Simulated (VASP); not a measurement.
# Gap, carriers and strain in GeI2, part 5 of 11

Aim: the gap of GeI2, the masses at its band edges and their response to strain. The start is a cell from a database of measured crystal structures.

VASP 6.6.1, plane waves and PAW; the level of theory is named at each step.

So far, least gap on mesh and path (eV): step 3 (bands on a dense mesh, PBEsol) 1.80; step 5 (bands with spin-orbit coupling, PBEsol, spin-orbit coupling) 1.66.

The database entry behind the starting cell has ideal inner coordinates that were not refined, so it need not match the best structure at ambient conditions.

## 7. Dielectric tensor, Born charges and zone-centre modes (continued)

Level of this step: PBEsol; plane waves and PAW (Ge_d, I) (VASP).

From OUTCAR (step 7):

```text
   k-points           NKPTS =    100   k-points in BZ     NKDIM =    100   number of bands    NBANDS=     20

   NELECT =      28.0000    total number of electrons

  Total        0.5726103      0.5726103      0.2666099     -0.0000000      0.0000000      0.0000000
  in kB        9.1468003      9.1468003      4.2587911     -0.0000000      0.0000000      0.0000000
  external PRESSURE =       7.5174639 kB  Pullay stress =       0.0000000 kB

 POSITION                                       TOTAL-FORCE (eV/Angst)
 -----------------------------------------------------------------------------------
      0.00000      0.00000      0.00000        -0.000000      0.000000     -0.000000
     -0.00000      2.38446      1.75409        -0.000000     -0.000000     -0.000411
      2.06500      1.19223      5.03591         0.000000      0.000000      0.000411
 -----------------------------------------------------------------------------------
    total drift:                                0.000000     -0.000000     -0.000000

 MACROSCOPIC STATIC DIELECTRIC TENSOR (including local field effects in DFT)
 ------------------------------------------------------
           9.628538     0.000000     0.000000
           0.000000     9.628538     0.000000
           0.000000     0.000000     6.427691
 ------------------------------------------------------

 PIEZOELECTRIC TENSOR (including local field effects)  for field in x, y, z        (C/m^2)
          XX          YY          ZZ          XY          YZ          ZX
  --------------------------------------------------------------------------------
  x     0.00000     0.00000     0.00000     0.00000     0.00000     0.00000
  y     0.00000     0.00000     0.00000     0.00000     0.00000     0.00000
  z     0.00000     0.00000     0.00000     0.00000     0.00000     0.00000

 BORN EFFECTIVE CHARGES (including local field effects) (in |e|, cummulative output)
 ---------------------------------------------------------------------------------
 ion    1
    1     4.59233     0.00000     0.00000
    2     0.00000     4.59233     0.00000
    3    -0.00000     0.00000     1.71515
 ion    2
    1    -2.29616     0.00000     0.00000
    2     0.00000    -2.29616     0.00000
    3    -0.00000     0.00000    -0.85757
 ion    3
    1    -2.29616     0.00000     0.00000
    2     0.00000    -2.29616     0.00000
    3     0.00000     0.00000    -0.85757

 Eigenvectors and eigenvalues of the dynamical matrix
 ----------------------------------------------------

   1 f  =    5.437251 THz    34.163258 2PiTHz  181.367185 cm-1    22.486655 meV
             X         Y         Z           dx          dy          dz
      0.000000  0.000000  0.000000    -0.000000    0.000000    0.880136
     -0.000000  2.384457  1.754093    -0.000000    0.000000   -0.335678
      2.065000  1.192228  5.035907     0.000000   -0.000000   -0.335678

   2 f  =    3.132820 THz    19.684088 2PiTHz  104.499624 cm-1    12.956296 meV
             X         Y         Z           dx          dy          dz
      0.000000  0.000000  0.000000    -0.000000    0.000000   -0.000000
     -0.000000  2.384457  1.754093    -0.000000    0.000000   -0.707107
      2.065000  1.192228  5.035907     0.000000   -0.000000    0.707107

   3 f  =    2.626016 THz    16.499746 2PiTHz   87.594470 cm-1    10.860325 meV
             X         Y         Z           dx          dy          dz
      0.000000  0.000000  0.000000    -0.000000   -0.000000   -0.000000
     -0.000000  2.384457  1.754093     0.000000    0.707107    0.000000
      2.065000  1.192228  5.035907    -0.000000   -0.707107   -0.000000

   4 f  =    2.626016 THz    16.499746 2PiTHz   87.594470 cm-1    10.860325 meV
             X         Y         Z           dx          dy          dz
      0.000000  0.000000  0.000000     0.000000   -0.000000   -0.000000
     -0.000000  2.384457  1.754093    -0.707107    0.000000    0.000000
      2.065000  1.192228  5.035907     0.707107   -0.000000   -0.000000

   5 f  =    2.607599 THz    16.384026 2PiTHz   86.980132 cm-1    10.784157 meV
             X         Y         Z           dx          dy          dz
      0.000000  0.000000  0.000000    -0.000000    0.878607   -0.000000
     -0.000000  2.384457  1.754093     0.000000   -0.337675    0.000000
      2.065000  1.192228  5.035907     0.000000   -0.337675   -0.000000

   6 f  =    2.607599 THz    16.384026 2PiTHz   86.980132 cm-1    10.784157 meV
             X         Y         Z           dx          dy          dz
      0.000000  0.000000  0.000000    -0.878607   -0.000000   -0.000000
     -0.000000  2.384457  1.754093     0.337675    0.000000   -0.000000
      2.065000  1.192228  5.035907     0.337675    0.000000   -0.000000

   7 f/i=    0.017492 THz     0.109908 2PiTHz    0.583484 cm-1     0.072343 meV
             X         Y         Z           dx          dy          dz
      0.000000  0.000000  0.000000    -0.477540    0.002293    0.000000
     -0.000000  2.384457  1.754093    -0.621262    0.002983    0.000000
      2.065000  1.192228  5.035907    -0.621262    0.002983    0.000000

   8 f/i=    0.017492 THz     0.109908 2PiTHz    0.583484 cm-1     0.072343 meV
             X         Y         Z           dx          dy          dz
      0.000000  0.000000  0.000000     0.002293    0.477540    0.000000
     -0.000000  2.384457  1.754093     0.002983    0.621262    0.000000
      2.065000  1.192228  5.035907     0.002983    0.621262    0.000000

   9 f/i=    0.019010 THz     0.119446 2PiTHz    0.634119 cm-1     0.078621 meV
             X         Y         Z           dx          dy          dz
      0.000000  0.000000  0.000000     0.000000   -0.000000    0.474721
     -0.000000  2.384457  1.754093     0.000000   -0.000000    0.622350
      2.065000  1.192228  5.035907     0.000000   -0.000000    0.622350

 MACROSCOPIC STATIC DIELECTRIC TENSOR IONIC CONTRIBUTION
 ------------------------------------------------------
          24.134726    -0.000000    -0.000000
          -0.000000    24.134726    -0.000000
          -0.000000    -0.000000     0.775649
 ------------------------------------------------------

 ELASTIC MODULI CONTR FROM IONIC RELAXATION (kBar)
 Direction    XX          YY          ZZ          XY          YZ          ZX
 --------------------------------------------------------------------------------
 XX        -181.0936    -34.8701   -178.9871      0.0000    145.2178     -0.0000
 YY         -34.8701   -181.0936   -178.9871     -0.0000   -145.2178      0.0000
 ZZ        -178.9871   -178.9871   -296.6828     -0.0000      0.0000      0.0000
 XY           0.0000     -0.0000     -0.0000    -73.1117     -0.0000    139.7902
 YZ         145.2178   -145.2178      0.0000     -0.0000   -288.4380      0.0000
 ZX          -0.0000      0.0000      0.0000    139.7902      0.0000   -267.2799
 --------------------------------------------------------------------------------

 PIEZOELECTRIC TENSOR IONIC CONTR  for field in x, y, z        (C/m^2)
          XX          YY          ZZ          XY          YZ          ZX
  --------------------------------------------------------------------------------
  x     0.00000    -0.00000     0.00000    -0.00000    -0.00000     0.00000
  y     0.00000     0.00000     0.00000    -0.00000     0.00000     0.00000
  z    -0.00000    -0.00000    -0.00000    -0.00000     0.00000     0.00000

[... 7 parts as in an earlier step ...]

[... 3 further parts left out ...]
```

Energies printed during the response cycles are not total energies of the cell. The dielectric response converges more slowly with the mesh than energies do, so tensor and charges may still move on a finer one.

This step gave:

| Item | Value |
| --- | --- |
| bands | 20 |
| irreducible k-points | 100 |
| pressure of the cell | 0.7517 GPa |
| largest force of the cell | 4.11e-4 eV/Å |
| Fermi energy | 3.930 eV |
| valence top at k | 0.08333, 0, 0.5 |

Electronic dielectric tensor with local fields:

```
9.63 0.00 0.00
0.00 9.63 0.00
0.00 0.00 6.43
```

Ionic part of the static dielectric tensor:

```
24.13  0.00  0.00
 0.00 24.13  0.00
 0.00  0.00  0.78
```

Born effective charge (e), principal values of the symmetric part by kind of site:

| atom | atoms with these values | low | middle | high | mean |
| --- | --- | --- | --- | --- | --- |
| Ge1 | 1 | 1.72 | 4.59 | 4.59 | 3.63 |
| I2 | 2 | -2.30 | -2.30 | -0.86 | -1.82 |

In full for Ge1:

```
4.59 0.00 0.00
0.00 4.59 0.00
0.00 0.00 1.72
```

Infrared lines, with heights relative to the strongest:

| position (cm⁻¹) | lines merged | squared mode dipole, relative |
| --- | --- | --- |
| 87 | 2 | 100 |
| 88 | 2 | 0.0 |
| 104 | 1 | 0.0 |
| 181 | 1 | 7.0 |

Transverse limit, no LO-TO splitting. The modes at Γ (shares of kinetic energy by element, %):

| mode | frequency (cm⁻¹) | symmetry | IR | Ge % | I % |
| --- | --- | --- | --- | --- | --- |
| 1 | -0.6 | acoustic | 6.2e-7 | 23 | 77 |
| 2 | -0.6 | acoustic | 1.7e-5 | 23 | 77 |
| 3 | -0.6 | acoustic | 1.7e-5 | 23 | 77 |
| 4 | 87.0 | Eu | 0.37 | 77 | 23 |
| 5 | 87.0 | Eu | 0.37 | 77 | 23 |
| 6 | 87.6 | Eg | 0 | 0 | 100 |
| 7 | 87.6 | Eg | 0 | 0 | 100 |
| 8 | 104.5 | A1g | 0 | 0 | 100 |
| 9 | 181.4 | A2u | 0.052 | 77 | 23 |

Displacements in mode 4 (87.0 cm⁻¹), the largest set to 1:
```
Ge1 -1.00  0.00  0.00
I2   0.29  0.00  0.00
I3   0.29  0.00  0.00
```

Displacements in mode 6 (87.6 cm⁻¹), the largest set to 1:
```
Ge1  0.00  0.00  0.00
I2  -1.00  0.00  0.00
I3   1.00  0.00  0.00
```

## 8. Bands on the mesh of the strain series

The unstrained gap is taken on the mesh of the strained cells, so that mesh errors cancel.

Input file INCAR:

```
SYSTEM = GeI2
PREC = Accurate
ENCUT = 410
EDIFF = 1E-06
NELM = 100
ISMEAR = 0
SIGMA = 0.02
LREAL = .FALSE.
ALGO = Normal
GGA = PS
NBANDS = 27
LORBIT = 11
LWAVE = .FALSE.
LCHARG = .FALSE.
KPAR = 4
ISIF = 2
```

Input file POSCAR:

```
GeI2
1.0
    4.1300000360      0.0000000000      0.0000000000
   -2.0650000180      3.5766849490      0.0000000000
    0.0000000000      0.0000000000      6.7900000000
Ge I
1 2
Direct
    0.0000000000      0.0000000000      0.0000000000
    0.3333333330      0.6666666670      0.2583347488
    0.6666666670      0.3333333330      0.7416652512
```

Input file KPOINTS:

```
Automatic mesh
0
Gamma
8 8 4
0 0 0
```

Input file KPOINTS_OPT:

```
Line mode
16
Line-mode
Reciprocal
  0.00000000   0.00000000   0.00000000 GAMMA
  0.50000000   0.00000000   0.00000000 M

  0.50000000   0.00000000   0.00000000 M
  0.33333333   0.33333333   0.00000000 K

  0.33333333   0.33333333   0.00000000 K
  0.00000000   0.00000000   0.00000000 GAMMA

  0.00000000   0.00000000   0.00000000 GAMMA
  0.00000000   0.00000000   0.50000000 A

  0.00000000   0.00000000   0.50000000 A
  0.50000000   0.00000000   0.50000000 L

  0.50000000   0.00000000   0.50000000 L
  0.33333333   0.33333333   0.50000000 H

  0.33333333   0.33333333   0.50000000 H
  0.00000000   0.00000000   0.50000000 A

  0.50000000   0.00000000   0.50000000 L
  0.50000000   0.00000000   0.00000000 M

  0.33333333   0.33333333   0.00000000 K
  0.33333333   0.33333333   0.50000000 H
```

PAW data sets: Ge_d and I (PBE family, release 64).

Started as:

```sh
$ mpirun -np 4 vasp_std
```

Output:

```text
[... set-up lines as in an earlier step ...]
 entering main loop
       N       E                     dE             d eps       ncg     rms          rms(c)
DAV:   1     0.203496943145E+03    0.20350E+03   -0.10520E+04  2371   0.135E+03
DAV:   2     0.207486937189E+02   -0.18275E+03   -0.17055E+03  2135   0.466E+02
DAV:   3    -0.815003671170E+01   -0.28899E+02   -0.28620E+02  2277   0.960E+01
DAV:   4    -0.942023663774E+01   -0.12702E+01   -0.12692E+01  2276   0.228E+01
DAV:   5    -0.945753127580E+01   -0.37295E-01   -0.37292E-01  2392   0.436E+00    0.525E+00
DAV:   6    -0.942349514294E+01    0.34036E-01   -0.90310E-02  2513   0.180E+00    0.345E+00
DAV:   7    -0.942345899140E+01    0.36152E-04   -0.45566E-02  2175   0.911E-01    0.249E-01
DAV:   8    -0.942244363561E+01    0.10154E-02   -0.59811E-03  2358   0.528E-01    0.210E-01
DAV:   9    -0.942254666453E+01   -0.10303E-03   -0.59445E-04  2082   0.112E-01    0.280E-02
DAV:  10    -0.942254688923E+01   -0.22469E-06   -0.27375E-05  2321   0.292E-02    0.147E-02
DAV:  11    -0.942254957628E+01   -0.26871E-05   -0.31069E-06  2065   0.999E-03    0.384E-03
DAV:  12    -0.942254998549E+01   -0.40921E-06   -0.36353E-07  1632   0.328E-03
   1 F= -.94225500E+01 E0= -.94225500E+01  d E =-.138578E-26
 Start KPOINTS_OPT (optional k-point list driver)
k-point batch [1-35\144]
       N       E                     dE             ncg
DAV:   1    -0.646816986214E+03   -0.20864E+05     2412
DAV:   2    -0.698677189504E+04   -0.63400E+04     2153
DAV:   3    -0.797203574569E+04   -0.98526E+03     2307
DAV:   4    -0.801456148019E+04   -0.42526E+02     2302
DAV:   5    -0.801583298146E+04   -0.12715E+01     2463
DAV:   6    -0.801587602160E+04   -0.43040E-01     2437
DAV:   7    -0.801587708688E+04   -0.10653E-02     2571
DAV:   8    -0.801587710602E+04   -0.19135E-04     2156
DAV:   9    -0.801587710692E+04   -0.90576E-06     1494
[...]
k-point batch [141-144\144]
       N       E                     dE             ncg
DAV:   1     0.222154036878E+05   -0.34469E+04      285
DAV:   2     0.215022220108E+05   -0.71318E+03      256
DAV:   3     0.213912209656E+05   -0.11100E+03      264
DAV:   4     0.213864501234E+05   -0.47708E+01      264
DAV:   5     0.213863132605E+05   -0.13686E+00      290
DAV:   6     0.213863082568E+05   -0.50037E-02      288
DAV:   7     0.213863080085E+05   -0.24834E-03      295
DAV:   8     0.213863080061E+05   -0.23440E-05      264
DAV:   9     0.213863080061E+05   -0.46792E-07      197
```

It took 30 s on 4 MPI ranks of Intel Xeon 6975P-C (Granite Rapids), shared host; peak memory 0.98 GiB.

Parts of OUTCAR (step 8):

```text
   k-points           NKPTS =     35   k-points in BZ     NKDIM =     35   number of bands    NBANDS=     27

   NELECT =      28.0000    total number of electrons

 E-fermi :   3.9627

 k-point     1 :       0.0000    0.0000    0.0000
  band No.  band energies     occupation
    ...
     10       2.4957      2.00000
     11       2.4957      2.00000
     12       2.5255      2.00000
     13       2.6003      2.00000
     14       2.6003      2.00000
     15       5.9257      0.00000
     16       6.4034      0.00000
     17       6.4034      0.00000
     18      10.1249      0.00000
     19      10.7171      0.00000
    ...

  Total        0.5812265      0.5812265      0.2720050      0.0000000      0.0000000      0.0000000
  in kB        9.2844341      9.2844341      4.3449710      0.0000000      0.0000000      0.0000000
  external PRESSURE =       7.6379464 kB  Pullay stress =       0.0000000 kB

 POSITION                                       TOTAL-FORCE (eV/Angst)
 -----------------------------------------------------------------------------------
      0.00000      0.00000      0.00000        -0.000000      0.000000      0.000000
     -0.00000      2.38446      1.75409         0.000000      0.000000      0.000230
      2.06500      1.19223      5.03591        -0.000000     -0.000000     -0.000230
 -----------------------------------------------------------------------------------
    total drift:                                0.000000     -0.000000     -0.000000

  FREE ENERGIE OF THE ION-ELECTRON SYSTEM (eV)
  ---------------------------------------------------
  free  energy   TOTEN  =        -9.4225499855 eV

  energy  without entropy=       -9.4225499855  energy(sigma->0) =       -9.42254999

[... 8 parts as in an earlier step ...]

[... 8 further parts left out ...]
```

Numbers from this step:

* SCF cycles: 12
* bands: 27
* irreducible k-points: 35
* free energy (TOTEN): -9.423 eV
* Fermi energy: 3.963 eV
* pressure: 0.7638 GPa
* least gap on mesh and path: 1.799 eV
* least direct gap on mesh and path: 1.808 eV
* valence top at k: 0.06667, 0, 0.5

Electronic bands along the path, in eV, zero at the valence-band top; v1 is the highest filled band, c1 the lowest empty one:

| point | v4 | v3 | v2 | v1 | c1 | c2 | c3 | c4 |
| --- | --- | --- | --- | --- | --- | --- | --- | --- |
| Γ | -1.33 | -1.30 | -1.23 | -1.23 | 2.10 | 2.58 | 2.58 | 6.30 |
| 0.53 of the way | -2.38 | -1.39 | -1.07 | -0.45 | 2.34 | 2.96 | 3.41 | 5.07 |
| M | -2.82 | -2.45 | -1.25 | -0.78 | 2.27 | 3.03 | 4.24 | 4.29 |
| 0.47 of the way | -3.30 | -2.34 | -1.99 | -0.79 | 3.21 | 3.21 | 4.25 | 4.94 |
| K | -3.52 | -2.45 | -2.45 | -1.09 | 3.95 | 3.95 | 4.23 | 6.31 |
| 0.47 of the way | -2.16 | -2.07 | -1.30 | -0.44 | 2.94 | 3.11 | 3.37 | 5.76 |
| Γ | -1.33 | -1.30 | -1.23 | -1.23 | 2.10 | 2.58 | 2.58 | 6.30 |
| 0.47 of the way | -1.40 | -1.13 | -1.13 | -0.45 | 1.97 | 2.48 | 2.48 | 6.27 |
| A | -1.45 | -1.06 | -1.06 | -0.01 | 1.80 | 2.38 | 2.38 | 5.95 |
| 0.53 of the way | -2.21 | -2.19 | -1.37 | -0.72 | 2.88 | 3.21 | 3.56 | 5.25 |
| L | -2.63 | -1.96 | -1.63 | -1.37 | 2.62 | 3.01 | 3.58 | 4.74 |
| 0.53 of the way | -3.24 | -1.57 | -1.50 | -0.67 | 2.72 | 2.92 | 3.43 | 5.60 |
| H | -3.86 | -1.43 | -1.43 | -0.31 | 2.67 | 2.67 | 3.40 | 7.01 |
| 0.47 of the way | -2.68 | -1.80 | -1.78 | -0.25 | 2.58 | 3.52 | 3.62 | 5.54 |
| A | -1.45 | -1.06 | -1.06 | -0.01 | 1.80 | 2.38 | 2.38 | 5.95 |
| jump to L | -2.63 | -1.96 | -1.63 | -1.37 | 2.62 | 3.01 | 3.58 | 4.74 |
| 0.47 of the way | -2.72 | -1.91 | -1.45 | -1.29 | 2.66 | 3.31 | 3.32 | 4.59 |
| M | -2.82 | -2.45 | -1.25 | -0.78 | 2.27 | 3.03 | 4.24 | 4.29 |
| jump to K | -3.52 | -2.45 | -2.45 | -1.09 | 3.95 | 3.95 | 4.23 | 6.31 |
| 0.53 of the way | -3.72 | -1.87 | -1.87 | -0.67 | 3.23 | 3.23 | 3.78 | 6.61 |
| H | -3.86 | -1.43 | -1.43 | -0.31 | 2.67 | 2.67 | 3.40 | 7.01 |

Of the projections kept (Ge, I), the largest for each band there; the rest of the weight can lie on other orbitals:

| point | v4 | v3 | v2 | v1 | c1 | c2 | c3 | c4 |
| --- | --- | --- | --- | --- | --- | --- | --- | --- |
| Γ | I 0.83 | I 0.86 | I 0.97 | I 0.97 | Ge 0.55 | Ge 0.68 | Ge 0.68 | I 0.61 |
| M | I 0.78 | I 0.87 | I 0.97 | I 0.79 | Ge 0.62 | Ge 0.61 | I 0.78 | I 0.52 |
| K | I 0.74 | I 0.96 | I 0.96 | I 0.72 | Ge 0.50 | Ge 0.50 | Ge 0.55 | I 0.87 |
| Γ | I 0.83 | I 0.86 | I 0.97 | I 0.97 | Ge 0.55 | Ge 0.68 | Ge 0.68 | I 0.61 |
| A | I 0.85 | I 0.97 | I 0.97 | I 0.70 | Ge 0.67 | Ge 0.71 | Ge 0.71 | I 0.81 |
| L | I 0.76 | I 0.87 | I 0.98 | I 0.79 | Ge 0.60 | I 0.55 | Ge 0.56 | I 0.67 |

The value for the least gap on mesh and path stays at 1.80 eV, as in step 3 (changed since: k-mesh 8×8×4 and points per path segment 16).

(Continued in part 6 of 11.)

[Lines on the potential files, build, host, timing and source positions are cut from VASP's logs without a mark.]

[Logs are printed without paths, hosts, clocks, repeated set-up lines and the standing remarks that a program may print on its own settings, such as how far it seeks lower states.]

[Hosts, paths, dates, database ids (printed as entryN), source tags and the programs' standing remarks are cut or masked in the printed files.]

[In band tables of VASP the shares of atoms and orbitals are scaled to a sum of 1 inside the atoms' spheres.]
